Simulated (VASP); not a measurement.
# Si11BN16 (a cell with a defect) in VASP: notebook, part 2 of 3

VASP 6.6.1. Earlier steps stand in the parts before.

## Step 3: Single point, PBE

Contents of INCAR:

```
  PREC = Accurate
  ENCUT = 520
  EDIFF = 1E-6
  ISMEAR = 0
  SIGMA = 0.01
  LREAL = False
  LASPH = True
  NELM = 120
  ALGO = Normal
  ISIF = 2
  LWAVE = False
  LCHARG = False
  GGA = PE
  NBANDS = 84
  NELECT = 128.0
  GGA_COMPAT = False
```

Contents of KPOINTS:

```
Automatic mesh
0
Gamma
  1 1 1
  0.25 0.25 0.25
```

Contents of POSCAR:

```
Si11BN16
1.0
    7.6633883346      0.0000000000      0.0000000000
   -3.8316941673      6.6366889768      0.0000000000
    0.0000000000      0.0000000000      5.8522779955
Si N B
11 16 1
Direct
    0.2343738372      0.8311490207      0.3815133366
    0.4068697451      0.2319258407      0.1278812313
    0.8273737292      0.5940002846      0.1273766609
    0.1804957945      0.3997655997      0.3799702346
    0.5923035958      0.7676964956      0.3756228841
    0.7721611192      0.1753728242      0.1265193338
    0.2342329709      0.8310482048      0.8710203398
    0.8162748650      0.5848682820      0.6273485686
    0.1803974218      0.3995114009      0.8705877698
    0.5923500827      0.7677572915      0.8743282459
    0.7593244706      0.1760770877      0.6264927130
    0.3321342715      0.6655504696      0.3745172129
    0.6704814131      0.3337246687      0.1298988647
    0.9687365689      0.6695218997      0.3801508074
    0.2994576023      0.9689114393      0.1267194742
    0.6707465364      0.7006527695      0.1251498386
    0.3359877321      0.2943110620      0.3914576607
    0.0368101266      0.3257101421      0.1251648289
    0.6998049961      0.0295781246      0.3755103720
    0.3321063275      0.6654053939      0.8707658828
    0.6488517953      0.3262212061      0.6294215154
    0.9686278892      0.6690185519      0.8749525399
    0.3073956013      0.9836385116      0.6268357863
    0.6723586420      0.7041833580      0.6251824696
    0.3358785127      0.2937067207      0.8634588025
    0.0264472118      0.3291148289      0.6250797867
    0.6998140785      0.0296838658      0.8766483440
    0.4073055741      0.2270315977      0.6281785744
```

Potentials or basis: VASP PAW PBE potentials, release 64 (Si, N, B).

On the command line:

```bash
$ cat potpaw_PBE.64/Si/POTCAR potpaw_PBE.64/N/POTCAR potpaw_PBE.64/B/POTCAR > POTCAR
$ mpirun -np 1 vasp_std > vasp.out
```

OUTCAR:

```text
PREC = Accurate
   ENCUT = 520
   EDIFF = 1E-6
   ISMEAR = 0
   LREAL = False
   LASPH = True
   NELM = 120
   ISIF = 2
   GGA = PE
   NELECT = 128.0

 ion  position               nearest neighbor table
   1  0.234  0.831  0.382-  15 1.75  23 1.76  12 1.77  14 1.78   7 2.86   7 2.99   5 3.02   2 3.05
                             3 3.09   4 3.12   8 3.14
   2  0.407  0.232  0.128-  15 1.76  13 1.76  17 1.78  25 1.78   4 3.01   3 3.02   9 3.03   6 3.04
                             1 3.05   7 3.06
   3  0.827  0.594  0.127-  13 1.74  22 1.75  14 1.75  16 1.76   8 2.93   8 2.93   6 3.02   2 3.02
                             5 3.09   1 3.09   7 3.10  10 3.10
   4  0.180  0.400  0.380-  17 1.74  26 1.76  12 1.77  18 1.77   9 2.87   9 2.98   5 3.00   2 3.01
                             6 3.09   1 3.12  11 3.15
   5  0.592  0.768  0.376-  12 1.74  24 1.74  19 1.75  16 1.76  10 2.92  10 2.93   4 3.00   1 3.02
                             6 3.08   8 3.08   3 3.09  11 3.10
   6  0.772  0.175  0.127-  13 1.74  19 1.75  27 1.75  18 1.76  11 2.93  11 2.93   3 3.02   2 3.04
                             5 3.08  10 3.09   4 3.09   9 3.10
   7  0.234  0.831  0.871-  23 1.75  15 1.75  20 1.77  22 1.78   1 2.86   1 2.99  10 3.02   2 3.06
                             3 3.10   9 3.12   8 3.13
   8  0.816  0.585  0.627-  21 1.74  24 1.75  14 1.77  22 1.77   3 2.93   3 2.93  11 2.94  10 3.07
                             5 3.08   7 3.13   1 3.14
   9  0.180  0.400  0.871-  25 1.74  26 1.76  18 1.77  20 1.77   4 2.87   4 2.98  10 3.00   2 3.03
[... 6 lines left out ...]
  13  0.670  0.334  0.130-   6 1.74   3 1.74   2 1.76
  14  0.969  0.670  0.380-   3 1.75   8 1.77   1 1.78
  15  0.299  0.969  0.127-   1 1.75   7 1.75   2 1.76
  16  0.671  0.701  0.125-   5 1.76  10 1.76   3 1.76
  17  0.336  0.294  0.391-  28 1.66   4 1.74   2 1.78
[... 8 lines left out ...]
  26  0.026  0.329  0.625-   4 1.76   9 1.76  11 1.78
  27  0.700  0.030  0.877-  10 1.75   6 1.75  11 1.76
  28  0.407  0.227  0.628-  21 1.61  23 1.62  25 1.65  17 1.66

  LATTYP: Found a hexagonal cell.
 ALAT       =     7.6633883346
 C/A-ratio  =     0.7636671587

  Lattice vectors:

 A1 = (   7.6633883346,   0.0000000000,   0.0000000000)
 A2 = (  -3.8316941673,   6.6366889768,   0.0000000000)
 A3 = (   0.0000000000,   0.0000000000,   5.8522779955)

Analysis of symmetry for initial positions (statically):
=====================================================================
 Subroutine PRICEL returns:
 Original cell was already a primitive cell.

 Routine SETGRP: Setting up the symmetry group for a
 hexagonal supercell.

 Subroutine GETGRP returns: Found  1 space group operations
 (whereof  1 operations were pure point group operations)
 out of a pool of 24 trial point group operations.

The static configuration has the point symmetry C_1 .

Analysis of symmetry for dynamics (positions and initial velocities):
=====================================================================
 Subroutine PRICEL returns:
 Original cell was already a primitive cell.

 Routine SETGRP: Setting up the symmetry group for a
 hexagonal supercell.

 Subroutine GETGRP returns: Found  1 space group operations
 (whereof  1 operations were pure point group operations)
 out of a pool of 24 trial point group operations.

The dynamic configuration has the point symmetry C_1 .

 Subroutine INISYM returns: Found  1 space group operations
[... 109 lines left out ...]
 -0.250000 -0.250000  0.250000      2.000000
  0.250000  0.500000  0.250000      2.000000
  0.500000 -0.250000  0.250000      2.000000
   k-points           NKPTS =      6   k-points in BZ     NKDIM =      6   number of bands    NBANDS=     84
   number of dos      NEDOS =    301   number of ions     NIONS =     28
   total plane-waves  NPLWV = 172800
   dimension x,y,z NGX =    60 NGY =   60 NGZ =   48
   dimension x,y,z NGXF=   120 NGYF=  120 NGZF=   96
   ions per type =              11  16   1
   NGX,Y,Z   is equivalent  to a cutoff of  13.02, 13.02, 13.64 a.u.
   NGXF,Y,Z  is equivalent  to a cutoff of  26.03, 26.03, 27.27 a.u.
 SYSTEM =  unknown system
   PREC   = accura    normal or accurate (medium, high low for compatibility)
   ISTART =      0    job   : 0-new  1-cont  2-samecut
   ICHARG =      2    charge: 1-file 2-atom 10-const
   ISPIN  =      1    spin polarized calculation?
   LNONCOLLINEAR =      F non collinear calculations
   LSORBIT =      F    spin-orbit coupling
   LASPH  =      T    aspherical Exc in radial PAW
   ENCUT  =  520.0 eV  38.22 Ry    6.18 a.u.  14.25 14.25 10.88*2*pi/ulx,y,z
   NELM   =    120;   NELMIN=  2; NELMDL= -5     # of ELM steps
   EDIFF  = 0.1E-05   stopping-criterion for ELM
   LREAL  =      F    real-space projection
   EDIFFG = 0.1E-04   stopping-criterion for IOM
   NSW    =      0    number of steps for IOM
   IBRION =     -1    ionic relax: 0-MD 1-quasi-New 2-CG
   NFREE  =      0    steps in history (QN), initial steepest desc. (CG)
   ISIF   =      2    stress and relaxation
   ISYM   =      2    0-nonsym 1-usesym 2-fastsym
   POTIM  = 0.5000    time-step for ionic-motion
   TEBEG  =    0.0;   TEEND  =   0.0 temperature during run
   PSTRESS=    0.0 pullay stress
   NELECT =     128.0000    total number of electrons
   NUPDOWN=      -1.0000    fix difference up-down
   EMIN   =  10.00;   EMAX   =-10.00  energy-range for DOS
   EFERMI =   0.00;   METHOD = LEGACY
   ISMEAR =     0;   SIGMA  =   0.01  broadening in eV -4-tet -1-fermi 0-gaus
   EFERMI_NEDOS =   21; number of points for ismear=-14 and -15
   IALGO  =     38    algorithm
   IMIX   =      4    mixing-type and parameters
     AMIX     =   0.40;   BMIX     =  1.00
     AMIX_MAG =   1.60;   BMIX_MAG =  1.00
  volume/ion in A,a.u.               =      10.63        71.74
  Fermi-wavevector in a.u.,A,eV,Ry     =   1.235698  2.335131 20.775416  1.526950
  Thomas-Fermi vector in A             =   2.370337
   LORBIT       =      0    0 simple, 1 ext, 2 COOP (PROOUT), +10 PAW based schemes
   GGA     = PE    functional components
   LHFCALC =     F    Hartree Fock is set to
   AEXX    =    0.0000 exact exchange contribution
   IVDW    =     0    specifies the selected vdW correction
   LEPSILON=     F    determine dielectric tensor
   LRPA    =     F    only Hartree local field effects (RPA)
 non-spin polarized calculation
 Gauss-broadening in eV      SIGMA  =   0.01
  energy-cutoff  :      520.00
  volume of cell :      297.64
 maximum number of plane-waves:      8005
 NGX is ok and might be reduce to    60
   NGX = 29   NGY = 29   NGZ = 21

 number of electron     127.9999996 magnetization

 Free energy of the ion-electron system (eV)
  ---------------------------------------------------
  ext. energy  EPLUGINS =         0.00000000
  ---------------------------------------------------
  free energy    TOTEN  =      -221.72629581 eV

  energy without entropy =     -221.72629581  energy(sigma->0) =     -221.72629581

 E-fermi :   6.0097     XC(G=0): -10.6989

 val. band max:        5.9619945141   @ k =   0.2500   0.2500   0.2500
 cond. band min:      10.7793975848   @ k =   0.5000  -0.2500   0.2500
 fundamental gap:      4.8174030707
 Fermi energy:         6.0096820445

 k-point     1 :       0.2500    0.2500    0.2500
  band No.  band energies     occupation
      1     -11.2552      2.00000
      2     -10.8253      2.00000
      3     -10.5765      2.00000
      4     -10.0097      2.00000
      5      -9.6987      2.00000
      6      -9.6570      2.00000
[... 463 lines left out ...]
     75      12.3547      0.00000
     76      12.4837      0.00000
 [bands above 76 left out]

------------------------ aborting loop because EDIFF is reached ----------------------------------------

  FORCE on cell =-STRESS in cart. coord.  units (eV):
  Direction    XX          YY          ZZ          XY          YZ          ZX
  --------------------------------------------------------------------------------------
  -------------------------------------------------------------------------------------
  Total       -0.2658842      1.2270054     -3.2288606     -0.4652195     -0.2935201     -0.2538009
  in kB       -1.4312181      6.6048023    -17.3805145     -2.5042129     -1.5799788     -1.3661756
  external PRESSURE =      -4.0689767 kB  Pullay stress =       0.0000000 kB

 VOLUME and BASIS-vectors are now :
 -----------------------------------------------------------------------------
  energy-cutoff  :      520.00
  volume of cell :      297.64
      direct lattice vectors                 reciprocal lattice vectors
     7.663388335  0.000000000  0.000000000     0.130490581  0.075338772  0.000000000
    -3.831694167  6.636688977  0.000000000     0.000000000  0.150677545  0.000000000
     0.000000000  0.000000000  5.852277995     0.000000000  0.000000000  0.170873633

 POSITION                                       TOTAL-FORCE (eV/Angst)
 -----------------------------------------------------------------------------------
     -1.38861      5.51608      2.23272        -0.102128     -0.108413      0.043086
      2.22933      1.53922      0.74840        -0.017617      0.087163     -0.027614
      4.06446      3.94220      0.74544         0.026816     -0.020643      0.007830
     -0.14857      2.65312      2.22369        -0.045715      0.024864     -0.005788
      1.59747      5.09496      2.19825         0.046042     -0.087055      0.017989
      5.24540      1.16389      0.74043         0.095664      0.092738     -0.036022
[... 20 lines left out ...]
      5.24921      0.19700      5.13039        -0.028182      0.088477      0.048131
      2.25143      1.50674      3.67628        -0.061848      0.113233     -0.024188
 -----------------------------------------------------------------------------------
    total drift:                                0.000110      0.000646      0.000275

  FREE ENERGIE OF THE ION-ELECTRON SYSTEM (eV)
  ---------------------------------------------------
  free  energy   TOTEN  =      -221.7262958062 eV

  energy  without entropy=     -221.7262958062  energy(sigma->0) =     -221.72629581
```

Wall time 3.5 min (1 thread of Intel Xeon 8259CL, shared host); peak memory 0.45 GiB.

What came out:

```yaml
Free_energy: -221.7263 eV
Largest_force: 0.155 eV/Å
```

Forces in eV/Å, atoms in the order of the input:
```
Si  -0.102 -0.108  0.043
Si  -0.018  0.087 -0.028
Si   0.027 -0.021  0.008
Si  -0.046  0.025 -0.006
Si   0.046 -0.087  0.018
Si   0.096  0.093 -0.036
Si  -0.091 -0.113  0.044
Si   0.019 -0.022 -0.001
Si  -0.024  0.025  0.005
Si   0.038 -0.088  0.024
Si   0.100  0.100 -0.044
N   -0.029 -0.009  0.108
N    0.004  0.009 -0.098
N    0.100  0.091 -0.071
N    0.024 -0.084 -0.045
N   -0.035  0.017  0.030
N    0.069 -0.030 -0.026
N   -0.087 -0.103  0.046
N   -0.033  0.095  0.027
N   -0.033  0.001  0.093
N    0.041  0.016 -0.079
N    0.096  0.109 -0.042
N    0.018 -0.109 -0.045
N   -0.026  0.003  0.028
N    0.034  0.002 -0.034
N   -0.097 -0.100  0.056
N   -0.028  0.088  0.048
B   -0.062  0.113 -0.024
```

Levels at points of the mesh, in eV from the Fermi level:
| k point | band 60 | band 61 | band 62 | band 63 | band 64 | band 65 | band 66 | band 67 | band 68 | band 69 |
| --- | --- | --- | --- | --- | --- | --- | --- | --- | --- | --- |
| (0.25, 0.25, 0.25) | -0.72 | -0.64 | -0.43 | -0.28 | -0.05 | 4.91 | 5.17 | 5.30 | 5.48 | 5.63 |

Caveat: the cell carries a net charge on a neutralising background, which shifts energy and pressure; the cell is charged against a uniform background, so pressure and absolute levels hang on convention.

(Continued in part 3 of 3.)
